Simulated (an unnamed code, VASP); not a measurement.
## Cross-check of Si3Ge5 (amorphous Si0.375Ge0.625) between VASP and the unnamed code

One calculation is typed for both programs; each brings its own data sets. How far apart do they land? Of the first pair: The structure shown is the end of the unnamed-code relaxation below.

Program: the unnamed code. Level of theory: plane waves, with VASP 6.6.1 beside it; PBE. Results are calculated unless marked as measured.

### 1. Set-up

The cell holds 72 atoms: 27 Si and 45 Ge. Its edges and angles: a = 11.424 Å, b = 11.830 Å, c = 12.040 Å, α = 89.7°, β = 89.3°, γ = 90.6°. As first built, before any earlier steps moved the atoms or strained the cell (in the runner's words): 72 atoms (27 Si, 45 Ge) placed at random at 4.12 g/cm^3, melted at 3500 K for 10 ps at fixed volume with the Tersoff potential (Tersoff, Phys. Rev. B 39, 5566 (1989)). Quenched from 3500 K to 300 K at 20 K/ps and fixed volume, annealed at 800 K for 20 ps, held 5 ps, then minimised at fixed cell.

### 2. The unnamed code: relaxation, PBE

The unnamed code runs on its default PAW (the set named soft_2) files.

This run makes the geometry at which the two programs are then compared.

input.yaml reads:

```yaml
crystal:
  lattice:
    - [11.42395, -0.06342, 0.07175]
    - [-0.06279, 11.83017, 0.0366]
    - [0.07103, 0.0366, 12.03977]
  atoms:
    - { symbol: Si, position: [0.56167, 0.91952, 0.03418] }
    - { symbol: Si, position: [0.48898, 0.44553, 0.1227] }
    - { symbol: Si, position: [0.3661, 0.13905, 0.08824] }
    - { symbol: Si, position: [0.31806, 0.36569, 0.62029] }
    - { symbol: Si, position: [0.17791, 0.5863, 0.43554] }
    - { symbol: Si, position: [0.08328, 0.84707, 0.297] }
    - { symbol: Si, position: [0.41661, 0.8056, 0.62355] }
    - { symbol: Si, position: [0.14517, 0.48024, 0.59806] }
    - { symbol: Si, position: [0.43088, 0.09985, 0.78072] }
    - { symbol: Si, position: [0.06346, 0.69211, 0.17742] }
    - { symbol: Si, position: [0.11693, 0.51833, 0.2618] }
    - { symbol: Si, position: [0.08395, 0.76129, 0.47355] }
    - { symbol: Si, position: [0.51289, 0.27024, 0.03671] }
    - { symbol: Si, position: [0.71493, 0.76672, 0.41333] }
    - { symbol: Si, position: [0.87007, 0.09053, 0.4124] }
    - { symbol: Si, position: [0.97313, 0.06035, 0.57774] }
    - { symbol: Si, position: [0.37559, 0.57457, 0.3822] }
    - { symbol: Si, position: [0.09402, 0.20066, 0.22777] }
    - { symbol: Si, position: [0.89809, 0.90025, 0.67264] }
    - { symbol: Si, position: [0.71989, 0.68024, 0.23589] }
    - { symbol: Si, position: [0.96151, 0.38757, 0.59249] }
    - { symbol: Si, position: [0.72136, 0.97909, 0.74238] }
    - { symbol: Si, position: [0.31236, 0.71411, 0.76963] }
    - { symbol: Si, position: [0.6914, 0.86011, 0.89736] }
    - { symbol: Si, position: [0.87763, 0.83508, 0.97066] }
    - { symbol: Si, position: [0.19777, 0.2445, 0.06568] }
    - { symbol: Si, position: [0.22818, 0.70357, 0.06492] }
    - { symbol: Ge, position: [0.28961, 0.87637, 0.31283] }
    - { symbol: Ge, position: [0.80996, 0.35567, 0.13123] }
    - { symbol: Ge, position: [0.37438, 0.06739, 0.28401] }
    - { symbol: Ge, position: [0.24509, 0.52129, 0.98232] }
    - { symbol: Ge, position: [0.55587, 0.74523, 0.13235] }
    - { symbol: Ge, position: [0.37105, 0.36155, 0.4216] }
    - { symbol: Ge, position: [0.60373, 0.70039, 0.80222] }
    - { symbol: Ge, position: [0.87727, 0.6782, 0.09976] }
    - { symbol: Ge, position: [0.93474, 0.2176, 0.70483] }
    - { symbol: Ge, position: [0.38633, 0.99489, 0.95018] }
    - { symbol: Ge, position: [0.36961, 0.70693, 0.22053] }
    - { symbol: Ge, position: [0.89934, 0.1979, 0.97796] }
    - { symbol: Ge, position: [0.5281, 0.67805, 0.49731] }
    - { symbol: Ge, position: [0.87206, 0.3041, 0.42855] }
    - { symbol: Ge, position: [0.68866, 0.01518, 0.16082] }
    - { symbol: Ge, position: [0.52935, 0.98233, 0.64377] }
    - { symbol: Ge, position: [0.02519, 0.82142, 0.82042] }
    - { symbol: Ge, position: [0.48996, 0.42299, 0.72446] }
    - { symbol: Ge, position: [0.76011, 0.16636, 0.81962] }
    - { symbol: Ge, position: [0.7873, 0.59967, 0.83211] }
    - { symbol: Ge, position: [0.88762, 0.00761, 0.07865] }
    - { symbol: Ge, position: [0.23443, 0.19764, 0.37398] }
    - { symbol: Ge, position: [0.88264, 0.50322, 0.98513] }
    - { symbol: Ge, position: [0.11726, 0.63026, 0.73748] }
    - { symbol: Ge, position: [0.10096, 0.25682, 0.86418] }
    - { symbol: Ge, position: [0.97581, 0.36227, 0.25927] }
    - { symbol: Ge, position: [0.84093, 0.54818, 0.64173] }
    - { symbol: Ge, position: [0.23765, 0.83923, 0.91075] }
    - { symbol: Ge, position: [0.25539, 0.88287, 0.51876] }
    - { symbol: Ge, position: [0.27505, 0.4164, 0.15953] }
    - { symbol: Ge, position: [0.07182, 0.47055, 0.87771] }
    - { symbol: Ge, position: [0.66172, 0.48262, 0.24115] }
    - { symbol: Ge, position: [0.5602, 0.25358, 0.83696] }
    - { symbol: Ge, position: [0.18116, 0.08134, 0.54771] }
    - { symbol: Ge, position: [0.58023, 0.58865, 0.99777] }
    - { symbol: Ge, position: [0.25697, 0.19101, 0.71096] }
    - { symbol: Ge, position: [0.88123, 0.73725, 0.54694] }
    - { symbol: Ge, position: [0.70198, 0.97011, 0.36355] }
    - { symbol: Ge, position: [0.98893, 0.0255, 0.25768] }
    - { symbol: Ge, position: [0.64372, 0.21661, 0.18093] }
    - { symbol: Ge, position: [0.63107, 0.51933, 0.59268] }
    - { symbol: Ge, position: [0.41676, 0.56541, 0.85892] }
    - { symbol: Ge, position: [0.55231, 0.25482, 0.37863] }
    - { symbol: Ge, position: [0.68463, 0.40139, 0.42946] }
    - { symbol: Ge, position: [0.52725, 0.05611, 0.43986] }
kpoints:
  mp_grid: { grid: [1, 1, 1] }
hamiltonian:
  xc: pbe
scf:
  occupations: { method: gaussian, width: 0.05 }
output:
  forces: true
  eigenvalues: true
  stress: true
relax:
  f_tol: 0.05
  max_steps: 70
```

On the command line:

```console
$ dft run input.yaml --threads 4 --pin off --max-ram 8192MiB --backend cpu --events-out ev --progress --plain --runs-dir out
```

Numbers of over 12 decimals in the logs are rounded to 6 here.

What it wrote:

```text
Warning: output.stress: scf.convergence.dr2_threshold = 1e-7 eV (the SCF's general default) is looser than the 7.2e-9 eV advised for a printed stress (1e-10 eV for each atom of the cell: 72). What an SCF threshold leaves in a stress goes as its square root, and in the free energy as the threshold itself, and one threshold admits the most on a small cell: [figures from the program's tests cut] Every solve of this run  [...]
Engine: dft, x86_64-unknown-linux-gnu
Pseudopotentials: kind: paw
Pseudopotential: Si, paw, valence charge 4, recommended cutoff 420 eV (normal), Si.paw
Pseudopotential: Ge, paw, valence charge 14, recommended cutoff 420 eV (normal), Ge.paw
Functional definition: PBE
  parameter kappa = 0.804
  parameter beta = 0.066725
  exchange = pbe_x(kappa = kappa, mu = beta*pi^2/3)
  correlation = pbe_c(beta = beta)
Crystal: 72 atoms, lattice volume = 1627.018 Å³
Basis set: ecut = 420 eV, 31789 PW (Γ), exchange–correlation on 160×160×162 points (8 copies of the dense FFT grid, shifted against one another)
Bands: 443, of which v1, the nominal top of the filled ones, is band 369 counted from 1 (368 counted from 0)
Symmetry: 1 space group operations
Space group: P1 (ITA 1), of the structure as read, at distance tolerance 1.2e-4 Å
k-points: 1
Non-local potential: Si, projectors of the file, l = 0: 2, l = 1: 2, l = 2: 2
Non-local potential: Ge, projectors of the file, l = 0: 2, l = 1: 2, l = 2: 3, l = 3: 1
PAW form: soft (Blöchl's): semilocal exchange-correlation on the pseudo side does not see the compensation charge
PAW one-centre angular grid: Si, 110 points (default); XC on 64 Gauss nodes
PAW one-centre angular grid: Ge, 590 points (default); XC on 64 Gauss nodes
Initial density: superposition of atomic densities (neutral atoms: chi_scale 0, normalization atom), corrected by the library's trained network
Initial wavefunctions: pseudopotential atomic-orbital guess
Functional: x = pbe(κ = 0.804, μ = 0.219515), c = pbe(β = 0.066725)
SCF iter   1: F=—  HF=-210425.506491 eV  |F-HF|=—  |Δ(HF+E_count)|=         —  Δρ=3.44e-3  dr2=4.41e-1  ethr=1.77e-3  ⟨swp⟩=6.0  Hψ=1661  notcnv=0  defer=1
preconditioner: auto → Resta (q_TF=auto, 2.391 Å⁻¹)  ε∞=2.7  [insulator: Δε(μ)=0.424 eV  Ē_g=19.402 eV  σ=0.050 eV  W_gap=1.00  n_scr=378 (ndim 8)  ℏωp=25.0 eV  f_vac=0.048  D(μ)=0.00/eV (n_scr^D=0)  ε∞_Penn≈2.7]
SCF iter   2: F=—  HF=-210425.425181 eV  |F-HF|=—  |Δ(HF+E_count)|=   8.13e-2  Δρ=1.88e-3  dr2=1.59e-1  ethr=5.97e-5  ⟨swp⟩=3.0  Hψ=884  notcnv=0  defer=60
SCF iter   3: F=—  HF=-210425.418685 eV  |F-HF|=—  |Δ(HF+E_count)|=   6.50e-3  Δρ=1.12e-3  dr2=1.21e-1  ethr=2.16e-5  ⟨swp⟩=2.0  Hψ=473  notcnv=0  defer=60
SCF iter   4: F=—  HF=-210425.409355 eV  |F-HF|=—  |Δ(HF+E_count)|=   9.33e-3  Δρ=4.31e-4  dr2=6.84e-3  ethr=1.64e-5  ⟨swp⟩=2.0  Hψ=451  notcnv=0  defer=60
SCF iter   5: F=—  HF=-210425.410127 eV  |F-HF|=—  |Δ(HF+E_count)|=   7.72e-4  Δρ=1.80e-4  dr2=9.37e-4  ethr=9.27e-7  ⟨swp⟩=3.0  Hψ=812  notcnv=0  defer=69
SCF iter   6: F=—  HF=-210425.410609 eV  |F-HF|=—  |Δ(HF+E_count)|=   4.82e-4  Δρ=7.77e-5  dr2=4.88e-4  ethr=1.27e-7  ⟨swp⟩=2.0  Hψ=478  notcnv=0  defer=69
SCF iter   7: F=—  HF=-210425.410673 eV  |F-HF|=—  |Δ(HF+E_count)|=   6.40e-5  Δρ=4.02e-5  dr2=7.68e-5  ethr=6.61e-8  ⟨swp⟩=2.0  Hψ=463  notcnv=0  defer=69
SCF iter   8: F=-210425.410733 eV  HF=-210425.410729 eV  |F-HF|=4.56e-6  |Δ(HF+E_count)|=   5.62e-5  Δρ=1.88e-5  dr2=1.88e-5  ethr=8.47e-9  ⟨swp⟩=10.0  Hψ=1676  notcnv=0
SCF 1 converged in 8 iterations: F = -210425.410733 eV  dr2 = 1.88e-5
  greatest PAW one-centre occupation: 0.998 electrons in one spin orbital (limit 2), on the Ge atom at site 46 (counted from 0), in its partial waves of l = 2
relax step   1: F+E_penalty+E_count = -210425.41073328 eV  Δ(F+E_penalty+E_count) = +0.000e0 eV  max|allowed force component| = 1.667e-1 eV/Å  Δτ_max = 0.0000 Å  (8 SCF iters, dr2 threshold 6.25e-5 eV, accepted)
Initial density: handed on by an earlier stage of this run
Initial wavefunctions: those handed on with the density
[...]
--- Relaxed structure (2 steps of the walk, 2 accepted, 0 SCFs on fresh bases) ---
  F+E_penalty+E_count = -210425.43042886 eV   max|allowed force component| = 3.865e-2 eV/Å
  atoms:
    - { symbol: Si, position: [0.560524, 0.919651, 0.034484] }
    - { symbol: Si, position: [0.489525, 0.445595, 0.122252] }
    - { symbol: Si, position: [0.365602, 0.139126, 0.088221] }
    - { symbol: Si, position: [0.318349, 0.365360, 0.620043] }
    - { symbol: Si, position: [0.177994, 0.586422, 0.435720] }
    - { symbol: Si, position: [0.082829, 0.846928, 0.297008] }
    - { symbol: Si, position: [0.417134, 0.805131, 0.623874] }
    - { symbol: Si, position: [0.145580, 0.480511, 0.598221] }
    - { symbol: Si, position: [0.430790, 0.099730, 0.780829] }
    - { symbol: Si, position: [0.063156, 0.692241, 0.177337] }
    - { symbol: Si, position: [0.116853, 0.518792, 0.261950] }
    - { symbol: Si, position: [0.083933, 0.761459, 0.473471] }
    - { symbol: Si, position: [0.512953, 0.270335, 0.036487] }
    - { symbol: Si, position: [0.715274, 0.766596, 0.413593] }
    - { symbol: Si, position: [0.869567, 0.090364, 0.412597] }
    - { symbol: Si, position: [0.973118, 0.060346, 0.577699] }
    - { symbol: Si, position: [0.376335, 0.574082, 0.381814] }
    - { symbol: Si, position: [0.093215, 0.200895, 0.227244] }
    - { symbol: Si, position: [0.898373, 0.900183, 0.672424] }
    - { symbol: Si, position: [0.720384, 0.680345, 0.236398] }
    - { symbol: Si, position: [0.961745, 0.387206, 0.592408] }
    - { symbol: Si, position: [0.721436, 0.979486, 0.742497] }
    - { symbol: Si, position: [0.312427, 0.713713, 0.769911] }
    - { symbol: Si, position: [0.690748, 0.861029, 0.897380] }
    - { symbol: Si, position: [0.877761, 0.835346, 0.970605] }
    - { symbol: Si, position: [0.197069, 0.245079, 0.065152] }
    - { symbol: Si, position: [0.228448, 0.703706, 0.064763] }
    - { symbol: Ge, position: [0.290563, 0.876124, 0.312889] }
    - { symbol: Ge, position: [0.809678, 0.355713, 0.130818] }
    - { symbol: Ge, position: [0.374397, 0.067489, 0.283794] }
    - { symbol: Ge, position: [0.245040, 0.521277, 0.982753] }
    - { symbol: Ge, position: [0.556467, 0.745108, 0.131964] }
    - { symbol: Ge, position: [0.370277, 0.361462, 0.421347] }
    - { symbol: Ge, position: [0.603383, 0.701589, 0.801768] }
    - { symbol: Ge, position: [0.876617, 0.678253, 0.098950] }
    - { symbol: Ge, position: [0.934941, 0.217487, 0.704649] }
    - { symbol: Ge, position: [0.384985, 0.995353, 0.950129] }
    - { symbol: Ge, position: [0.369877, 0.706444, 0.220694] }
    - { symbol: Ge, position: [0.900039, 0.197675, 0.978523] }
    - { symbol: Ge, position: [0.527943, 0.678011, 0.497090] }
    - { symbol: Ge, position: [0.872538, 0.303671, 0.428692] }
    - { symbol: Ge, position: [0.687711, 0.014903, 0.161429] }
    - { symbol: Ge, position: [0.529240, 0.982263, 0.643871] }
    - { symbol: Ge, position: [0.025286, 0.821327, 0.820253] }
    - { symbol: Ge, position: [0.490539, 0.422594, 0.724659] }
    - { symbol: Ge, position: [0.760434, 0.166076, 0.820149] }
    - { symbol: Ge, position: [0.788388, 0.601099, 0.831907] }
    - { symbol: Ge, position: [0.888009, 0.00746932, 0.078724] }
    - { symbol: Ge, position: [0.233486, 0.197734, 0.373685] }
    - { symbol: Ge, position: [0.882052, 0.503183, 0.984795] }
    - { symbol: Ge, position: [0.116214, 0.630265, 0.737383] }
[...]
- { symbol: Ge, position: [0.701418, 0.969434, 0.363787] }
    - { symbol: Ge, position: [0.988972, 0.025495, 0.257894] }
    - { symbol: Ge, position: [0.643654, 0.216286, 0.181285] }
    - { symbol: Ge, position: [0.631023, 0.519291, 0.592319] }
    - { symbol: Ge, position: [0.417312, 0.564887, 0.858663] }
    - { symbol: Ge, position: [0.552245, 0.254355, 0.378959] }
    - { symbol: Ge, position: [0.684606, 0.401510, 0.429501] }
    - { symbol: Ge, position: [0.526343, 0.056044, 0.440671] }
```

The job ended after 26 s (4 threads of AMD EPYC 9R14 (Zen 4), shared host; peak memory 2.4 GiB).

In the SCF lines HF is the Harris–Foulkes energy and dr2 the Hartree energy of the density residual, in eV; the loop may stop once dr2 is under the threshold and the program's other checks hold. Hψ counts applications of the Hamiltonian.

### 3. VASP: single point, PBE, relaxed atoms in a fixed cell, pair 1

The same cell, functional, mesh and smearing now go to VASP, with its own data sets.

Lines of VASP's logs that name or quote its potential files are left out.

INCAR reads:

```
SYSTEM = Si3Ge5
PREC = Accurate
ENCUT = 500
EDIFF = 1E-06
NELM = 120
ISMEAR = 0
SIGMA = 0.05
LREAL = Auto
ALGO = Normal
GGA = PE
NBANDS = 432
LORBIT = 11
LWAVE = .FALSE.
LCHARG = .FALSE.
ISIF = 2
LASPH = .TRUE.
GGA_COMPAT = .FALSE.
EFERMI = MIDGAP
NCORE = 2
```

POSCAR reads:

```
Si3Ge5
1.0
   11.4239500000     -0.0634200000      0.0717500000
   -0.0627900000     11.8301700000      0.0366000000
    0.0710300000      0.0366000000     12.0397700000
Si Ge
27 45
Direct
    0.5605200000      0.9196500000      0.0344800000
    0.4895200000      0.4456000000      0.1222500000
    0.3656000000      0.1391300000      0.0882200000
    0.3183500000      0.3653600000      0.6200400000
    0.1779900000      0.5864200000      0.4357200000
    0.0828300000      0.8469300000      0.2970100000
    0.4171300000      0.8051300000      0.6238700000
    0.1455800000      0.4805100000      0.5982200000
    0.4307900000      0.0997300000      0.7808300000
    0.0631600000      0.6922400000      0.1773400000
    0.1168500000      0.5187900000      0.2619500000
    0.0839300000      0.7614600000      0.4734700000
    0.5129500000      0.2703300000      0.0364900000
    0.7152700000      0.7666000000      0.4135900000
    0.8695700000      0.0903600000      0.4126000000
    0.9731200000      0.0603500000      0.5777000000
    0.3763300000      0.5740800000      0.3818100000
    0.0932200000      0.2008900000      0.2272400000
    0.8983700000      0.9001800000      0.6724200000
    0.7203800000      0.6803400000      0.2364000000
    0.9617500000      0.3872100000      0.5924100000
    0.7214400000      0.9794900000      0.7425000000
    0.3124300000      0.7137100000      0.7699100000
    0.6907500000      0.8610300000      0.8973800000
    0.8777600000      0.8353500000      0.9706000000
    0.1970700000      0.2450800000      0.0651500000
    0.2284500000      0.7037100000      0.0647600000
    0.2905600000      0.8761200000      0.3128900000
    0.8096800000      0.3557100000      0.1308200000
    0.3744000000      0.0674900000      0.2837900000
    0.2450400000      0.5212800000      0.9827500000
    0.5564700000      0.7451100000      0.1319600000
    0.3702800000      0.3614600000      0.4213500000
    0.6033800000      0.7015900000      0.8017700000
    0.8766200000      0.6782500000      0.0989500000
    0.9349400000      0.2174900000      0.7046500000
    0.3849800000      0.9953500000      0.9501300000
    0.3698800000      0.7064400000      0.2206900000
    0.9000400000      0.1976700000      0.9785200000
    0.5279400000      0.6780100000      0.4970900000
    0.8725400000      0.3036700000      0.4286900000
    0.6877100000      0.0149000000      0.1614300000
    0.5292400000      0.9822600000      0.6438700000
    0.0252900000      0.8213300000      0.8202500000
    0.4905400000      0.4225900000      0.7246600000
    0.7604300000      0.1660800000      0.8201500000
    0.7883900000      0.6011000000      0.8319100000
    0.8880100000      0.0074700000      0.0787200000
    0.2334900000      0.1977300000      0.3736900000
    0.8820500000      0.5031800000      0.9848000000
    0.1162100000      0.6302600000      0.7373800000
    0.1014300000      0.2569100000      0.8640600000
    0.9755100000      0.3627400000      0.2593100000
    0.8416200000      0.5481300000      0.6418900000
    0.2371800000      0.8390700000      0.9106000000
    0.2559000000      0.8829600000      0.5186500000
    0.2750600000      0.4163700000      0.1597300000
    0.0716200000      0.4700600000      0.8773200000
    0.6618500000      0.4830800000      0.2417600000
    0.5602800000      0.2536900000      0.8372000000
    0.1820500000      0.0813000000      0.5473600000
    0.5820500000      0.5887900000      0.9975400000
    0.2567400000      0.1909900000      0.7107300000
    0.8811700000      0.7368600000      0.5475800000
    0.7014200000      0.9694300000      0.3637900000
    0.9889700000      0.0255000000      0.2578900000
    0.6436500000      0.2162900000      0.1812800000
    0.6310200000      0.5192900000      0.5923200000
    0.4173100000      0.5648900000      0.8586600000
    0.5522500000      0.2543500000      0.3789600000
    0.6846100000      0.4015100000      0.4295000000
    0.5263400000      0.0560400000      0.4406700000
```

KPOINTS reads:

```
Automatic mesh
0
Gamma
1 1 1
0 0 0
```

The projector-augmented-wave data sets are Si and Ge_d (PBE family, release 64).

On the command line:

```console
$ mpirun -np 8 vasp_gam
```

What it wrote:

```text
[banner, memory and clock lines left out]
running    8 mpi-ranks, on    1 nodes
[...]
LDA part: xc-table for (Slater+PW92), standard interpolation
 POSCAR, INCAR and KPOINTS ok, starting setup
[...]
entering main loop
       N       E                     dE             d eps       ncg     rms          rms(c)
DAV:   1     0.161939290355E+05    0.16194E+05   -0.27626E+05   968   0.452E+03
DAV:   2     0.371883178988E+04   -0.12475E+05   -0.12007E+05   864   0.119E+03
DAV:   3     0.410641240771E+03   -0.33082E+04   -0.31844E+04   872   0.321E+02
DAV:   4    -0.274488900988E+03   -0.68513E+03   -0.63471E+03  1024   0.136E+02
[...]
DAV:  16    -0.334091570899E+03   -0.51847E-04   -0.39875E-04  1296   0.679E-02    0.629E-03
DAV:  17    -0.334091578009E+03   -0.71098E-05   -0.44593E-05   944   0.358E-02    0.325E-03
DAV:  18    -0.334091578369E+03   -0.35965E-06   -0.57794E-06   824   0.274E-02
   1 F= -.33409158E+03 E0= -.33409158E+03  d E =-.196894E-07
```

Hardware: 8 MPI ranks of Intel Xeon 6975P-C (Granite Rapids), shared host.

Parts of OUTCAR (step 3):

```text
 POSITION                                       TOTAL-FORCE (eV/Angst)
 -----------------------------------------------------------------------------------
      6.34806     10.84533      0.48901         0.008619     -0.011163      0.018065
      5.57296      5.24495      1.52329         0.005051     -0.012533     -0.008772
      4.17413      1.62597      1.09347         0.009530     -0.029679      0.004872
      3.65791      4.32477      7.50135         0.003003      0.000465     -0.001368
      2.02748      6.94211      5.28020        -0.033994      0.003407      0.010609
      0.91416     10.02494      3.61287        -0.038879     -0.015971      0.001297
      4.75903      9.52120      7.57065         0.014100     -0.011590      0.003478
      1.67542      5.69718      7.23046         0.018432      0.020627     -0.000006
      4.97052      1.18108      9.43557         0.001566     -0.018157      0.008349
      0.69067      8.19180      2.16500         0.001783      0.000575      0.031214
      1.32092      6.13955      3.18119        -0.007137      0.013848      0.009151
      0.94463      9.02021      5.73436         0.010117      0.009466     -0.018925
      5.84553      3.16685      0.48603        -0.000684      0.017507     -0.016459
      8.15245      9.03878      5.05891         0.004683      0.004352     -0.018759
[...]
-----------------------------------------------------------------------------------
    total drift:                                0.011742     -0.005755      0.004505

  FREE ENERGIE OF THE ION-ELECTRON SYSTEM (eV)
  ---------------------------------------------------
  free  energy   TOTEN  =      -334.0915783686 eV

  energy  without entropy=     -334.0915783489  energy(sigma->0) =     -334.09157836
```

The run ends at a pressure of 0.49 GPa, with forces up to 0.055 eV/Å.

### 4. Comparison

Known differences besides the potentials themselves: the cutoff is 420 eV in the unnamed code and 500 eV in VASP (PREC = Accurate, projectors in real space). Total energies have different zeros and are not compared.

Both answers:

```
              quantity  unnamed  VASP  difference
        pressure (GPa)    0.59   0.49       +0.11
gap on the k mesh (eV)   0.387  0.386      +0.001
```

The largest component of a force difference here is 10 meV/Å. A gap on the mesh is an upper bound, since the band edges may lie between its points.

(Continued in part 2 of 3.)

[Lines on the potential files, build, host, timing and source positions are cut from VASP's logs without a mark.]

[Logs are printed without paths, hosts, clocks, repeated set-up lines and the standing remarks that a program may print on its own settings, such as how far it seeks lower states.]

[Hosts, paths, dates, database ids (printed as entryN), source tags and the programs' standing remarks are cut or masked in the printed files.]

[VASP runs that did not converge can be left out without a line of their own.]
